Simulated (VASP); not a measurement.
# CsRb (Cmmm) in VASP: single point with PBEsol

Aim: the single point of CsRb with PBEsol.

Everything below comes from runs of VASP 6.6.1. Logs are shortened: lines on timing, memory, paths and dates and some standing lists are left out, and cuts for length are marked.

## 1. The cell of the first run

Symmetry: Cmmm, No. 65, orthorhombic system. Conventional cell: a = 6.076 Å, b = 8.506 Å, c = 8.390 Å, α = 90.00°, β = 90.00°, γ = 90.00°.

## 2. Single point, PBEsol

INCAR

```
SYSTEM = CsRb
PREC = Accurate
ENCUT = 500
EDIFF = 1E-6
ISMEAR = 0
SIGMA = 0.1
LREAL = .False.
LASPH = .True.
NELM = 120
ALGO = Normal
ISIF = 2
LWAVE = .False.
LCHARG = .False.
GGA = PS
NBANDS = 16
GGA_COMPAT = .False.
```

KPOINTS

```
Automatic mesh
0
Gamma
  4 4 2
  0 0 0
```

POSCAR

```
CsRb
1.0
    3.0378637800     -4.2531526300      0.0000000000
    3.0378637800      4.2531526300      0.0000000000
    0.0000000000      0.0000000000      8.3899400200
Cs Rb
1 1
Direct
    0.0000000000      0.0000000000      0.0000000000
    0.5000000000      0.5000000000      0.5000000000
```

Potentials or basis: VASP PAW PBE potentials, release 64 (Cs_sv, Rb_sv).

Run with:

```
> cat potpaw_PBE.64/Cs_sv/POTCAR potpaw_PBE.64/Rb_sv/POTCAR > POTCAR
> mpirun -np 1 vasp_std > vasp.out
```

OUTCAR:

```text
SYSTEM = CsRb
   PREC = Accurate
   ENCUT = 500
   EDIFF = 1E-6
   ISMEAR = 0
   LREAL = .False.
   LASPH = .True.
   NELM = 120
   ISIF = 2
   GGA = PS

 ion  position               nearest neighbor table
   1  0.000  0.000  0.000-
   2  0.500  0.500  0.500-

  LATTYP: Found a base centered orthorhombic cell.
 ALAT       =     6.0757275600
 B/A-ratio  =     1.4000471838
 C/A-ratio  =     1.3808947056

  Lattice vectors:

 A1 = (   3.0378637800,  -4.2531526300,   0.0000000000)
 A2 = (   3.0378637800,   4.2531526300,   0.0000000000)
 A3 = (   0.0000000000,   0.0000000000,   8.3899400200)

Analysis of symmetry for initial positions (statically):
=====================================================================
 Subroutine PRICEL returns:
 Original cell was already a primitive cell.

 Routine SETGRP: Setting up the symmetry group for a
 base centered orthorhombic supercell.

 Subroutine GETGRP returns: Found  8 space group operations
 (whereof  8 operations were pure point group operations)
 out of a pool of  8 trial point group operations.

The static configuration has the point symmetry D_2h.

Analysis of symmetry for dynamics (positions and initial velocities):
=====================================================================
 Subroutine PRICEL returns:
 Original cell was already a primitive cell.

 Routine SETGRP: Setting up the symmetry group for a
 base centered orthorhombic supercell.

 Subroutine GETGRP returns: Found  8 space group operations
 (whereof  8 operations were pure point group operations)
 out of a pool of  8 trial point group operations.

The dynamic configuration has the point symmetry D_2h.

 Subroutine INISYM returns: Found  8 space group operations
 (whereof  8 operations are pure point group operations),
 and found     1 'primitive' translations

----------------------------------------------------------------------------------------

                                     Primitive cell

  volume of cell :     216.8044

  direct lattice vectors                    reciprocal lattice vectors
     3.037863780 -4.253152630  0.000000000     0.164589342 -0.117559853  0.000000000
     3.037863780  4.253152630  0.000000000     0.164589342  0.117559853  0.000000000
     0.000000000  0.000000000  8.389940020     0.000000000  0.000000000  0.119190363

  length of vectors
     5.226655110  5.226655110  8.389940020     0.202262133  0.202262133  0.119190363

[... 68 lines left out ...]
   NELM   =    120;   NELMIN=  2; NELMDL= -5     # of ELM steps
   EDIFF  = 0.1E-05   stopping-criterion for ELM
   LREAL  =      F    real-space projection
   EDIFFG = 0.1E-04   stopping-criterion for IOM
   NSW    =      0    number of steps for IOM
   IBRION =     -1    ionic relax: 0-MD 1-quasi-New 2-CG
   NFREE  =      0    steps in history (QN), initial steepest desc. (CG)
   ISIF   =      2    stress and relaxation
   ISYM   =      2    0-nonsym 1-usesym 2-fastsym
   POTIM  = 0.5000    time-step for ionic-motion
   TEBEG  =    0.0;   TEEND  =   0.0 temperature during run
   PSTRESS=    0.0 pullay stress
   NELECT =      18.0000    total number of electrons
   NUPDOWN=      -1.0000    fix difference up-down
   EMIN   =  10.00;   EMAX   =-10.00  energy-range for DOS
   EFERMI =   0.00;   METHOD = LEGACY
   ISMEAR =     0;   SIGMA  =   0.10  broadening in eV -4-tet -1-fermi 0-gaus
   EFERMI_NEDOS =   21; number of points for ismear=-14 and -15
   IALGO  =     38    algorithm
   IMIX   =      4    mixing-type and parameters
     AMIX     =   0.40;   BMIX     =  1.00
     AMIX_MAG =   1.60;   BMIX_MAG =  1.00
  volume/ion in A,a.u.               =     108.40       731.53
  Fermi-wavevector in a.u.,A,eV,Ry     =   0.714183  1.349611  6.939755  0.510058
  Thomas-Fermi vector in A             =   1.802016
   LORBIT       =      0    0 simple, 1 ext, 2 COOP (PROOUT), +10 PAW based schemes
   GGA     = PS    functional components
   LHFCALC =     F    Hartree Fock is set to
   AEXX    =    0.0000 exact exchange contribution
   IVDW    =     0    specifies the selected vdW correction
   LEPSILON=     F    determine dielectric tensor
   LRPA    =     F    only Hartree local field effects (RPA)
 non-spin polarized calculation
 Gauss-broadening in eV      SIGMA  =   0.10
  energy-cutoff  :      500.00
  volume of cell :      216.80
 maximum number of plane-waves:      5526
 NGX is ok and might be reduce to    40
   NGX = 19   NGY = 19   NGZ = 31

 number of electron      17.9999996 magnetization

 Free energy of the ion-electron system (eV)
  ---------------------------------------------------
  ext. energy  EPLUGINS =         0.00000000
  ---------------------------------------------------
  free energy    TOTEN  =        -1.95453533 eV

  energy without entropy =       -1.94042549  energy(sigma->0) =       -1.94748041

 E-fermi :   0.0585     XC(G=0):  -5.3700

 val. band max:       -0.0028977920   @ k =   0.5000  -0.0000   0.0000
 cond. band min:       0.0852890803   @ k =   0.5000  -0.0000   0.0000
 fundamental gap:      0.0881868723
 Fermi energy:         0.0585433403

 k-point     1 :       0.0000    0.0000    0.0000
  band No.  band energies     occupation
      1     -28.8399      2.00000
      2     -23.8036      2.00000
      3     -12.9371      2.00000
      4     -12.9110      2.00000
      5     -12.8972      2.00000
      6     -10.5822      2.00000
[... 243 lines left out ...]
      3     -12.9398      2.00000
      4     -12.9299      2.00000
      5     -12.9294      2.00000
      6     -10.6622      2.00000
[... 8 lines left out ...]
     15       2.4011      0.00000
     16       2.8277      0.00000

------------------------ aborting loop because EDIFF is reached ----------------------------------------

  FORCE on cell =-STRESS in cart. coord.  units (eV):
  Direction    XX          YY          ZZ          XY          YZ          ZX
  --------------------------------------------------------------------------------------
  -------------------------------------------------------------------------------------
  Total       -0.2129381     -0.2391447     -0.4368488      0.0000000      0.0000000      0.0000000
  in kB       -1.5736052     -1.7672714     -3.2282980      0.0000000      0.0000000      0.0000000
  external PRESSURE =      -2.1897249 kB  Pullay stress =       0.0000000 kB

 VOLUME and BASIS-vectors are now :
 -----------------------------------------------------------------------------
  energy-cutoff  :      500.00
  volume of cell :      216.80
      direct lattice vectors                 reciprocal lattice vectors
     3.037863780 -4.253152630  0.000000000     0.164589342 -0.117559853  0.000000000
     3.037863780  4.253152630  0.000000000     0.164589342  0.117559853  0.000000000
     0.000000000  0.000000000  8.389940020     0.000000000  0.000000000  0.119190363

 POSITION                                       TOTAL-FORCE (eV/Angst)
 -----------------------------------------------------------------------------------
      0.00000      0.00000      0.00000        -0.000000      0.000000      0.000000
      3.03786      0.00000      4.19497         0.000000      0.000000      0.000000
 -----------------------------------------------------------------------------------
    total drift:                                0.000000      0.000000     -0.000000

  FREE ENERGIE OF THE ION-ELECTRON SYSTEM (eV)
  ---------------------------------------------------
  free  energy   TOTEN  =        -1.9545353306 eV

  energy  without entropy=       -1.9404254947  energy(sigma->0) =       -1.94748041
```

OSZICAR:

```text
N       E                     dE             d eps       ncg     rms          rms(c)
DAV:   1     0.121808957949E+03    0.12181E+03   -0.61467E+03   448   0.814E+02
DAV:   2     0.120626682786E+02   -0.10975E+03   -0.10443E+03   720   0.159E+02
DAV:   3    -0.155362876158E+01   -0.13616E+02   -0.13576E+02   576   0.574E+01
DAV:   4    -0.195108874728E+01   -0.39746E+00   -0.39734E+00   720   0.940E+00
DAV:   5    -0.195374042891E+01   -0.26517E-02   -0.26516E-02   608   0.825E-01    0.941E-01
DAV:   6    -0.195362477410E+01    0.11565E-03   -0.36219E-03   672   0.282E-01    0.563E-01
DAV:   7    -0.195429621917E+01   -0.67145E-03   -0.68769E-03   592   0.375E-01    0.576E-02
DAV:   8    -0.195450597000E+01   -0.20975E-03   -0.33646E-04   672   0.902E-02    0.205E-02
DAV:   9    -0.195453513631E+01   -0.29166E-04   -0.28771E-05   632   0.321E-02    0.588E-03
DAV:  10    -0.195453533061E+01   -0.19430E-06   -0.60884E-06   616   0.126E-02
   1 F= -.19545353E+01 E0= -.19474804E+01  d E =-.141098E-01
```

It took 31 s on 1 thread of Intel Xeon 8481C, shared host; peak memory 0.32 GiB.

Results:

```yaml
Free_energy: -1.9545 eV
Pressure: -0.2 GPa
Band_gap_on_the_k_mesh: zero (bands 9 and 10 overlap by 1.62 eV)
```

Levels at points of the mesh, in eV from the Fermi level:
```csv
k point,band 6,band 7,band 8,band 9,band 10,band 11,band 12,band 13
"(0.00, 0.00, 0.00)",-10.64,-10.60,-10.59,-1.74,0.17,0.85,1.85,2.89
"(0.50, 0.00, 0.00)",-10.71,-10.63,-10.60,-0.06,0.03,1.06,1.41,1.69
"(0.50, 0.50, 0.00)",-10.72,-10.66,-10.62,0.10,0.79,0.96,0.96,1.98
"(0.00, 0.00, 0.50)",-10.64,-10.60,-10.59,-1.09,-1.08,1.81,1.98,2.43
"(0.50, 0.00, 0.50)",-10.71,-10.63,-10.60,0.03,0.22,0.74,0.85,1.89
"(0.50, 0.50, 0.50)",-10.72,-10.66,-10.62,0.55,0.63,0.96,1.11,2.10
```

Caveat: the k points lie up to 0.37 Å⁻¹ apart, too coarse for converged energies and pressures of a metal; the PAW data sets were made with another functional, which shifts forces and pressure a little; spin-orbit coupling is left out, which moves the levels of the heavy elements.

The gap in the log of VASP goes by the Fermi energy; the results here count the filled bands.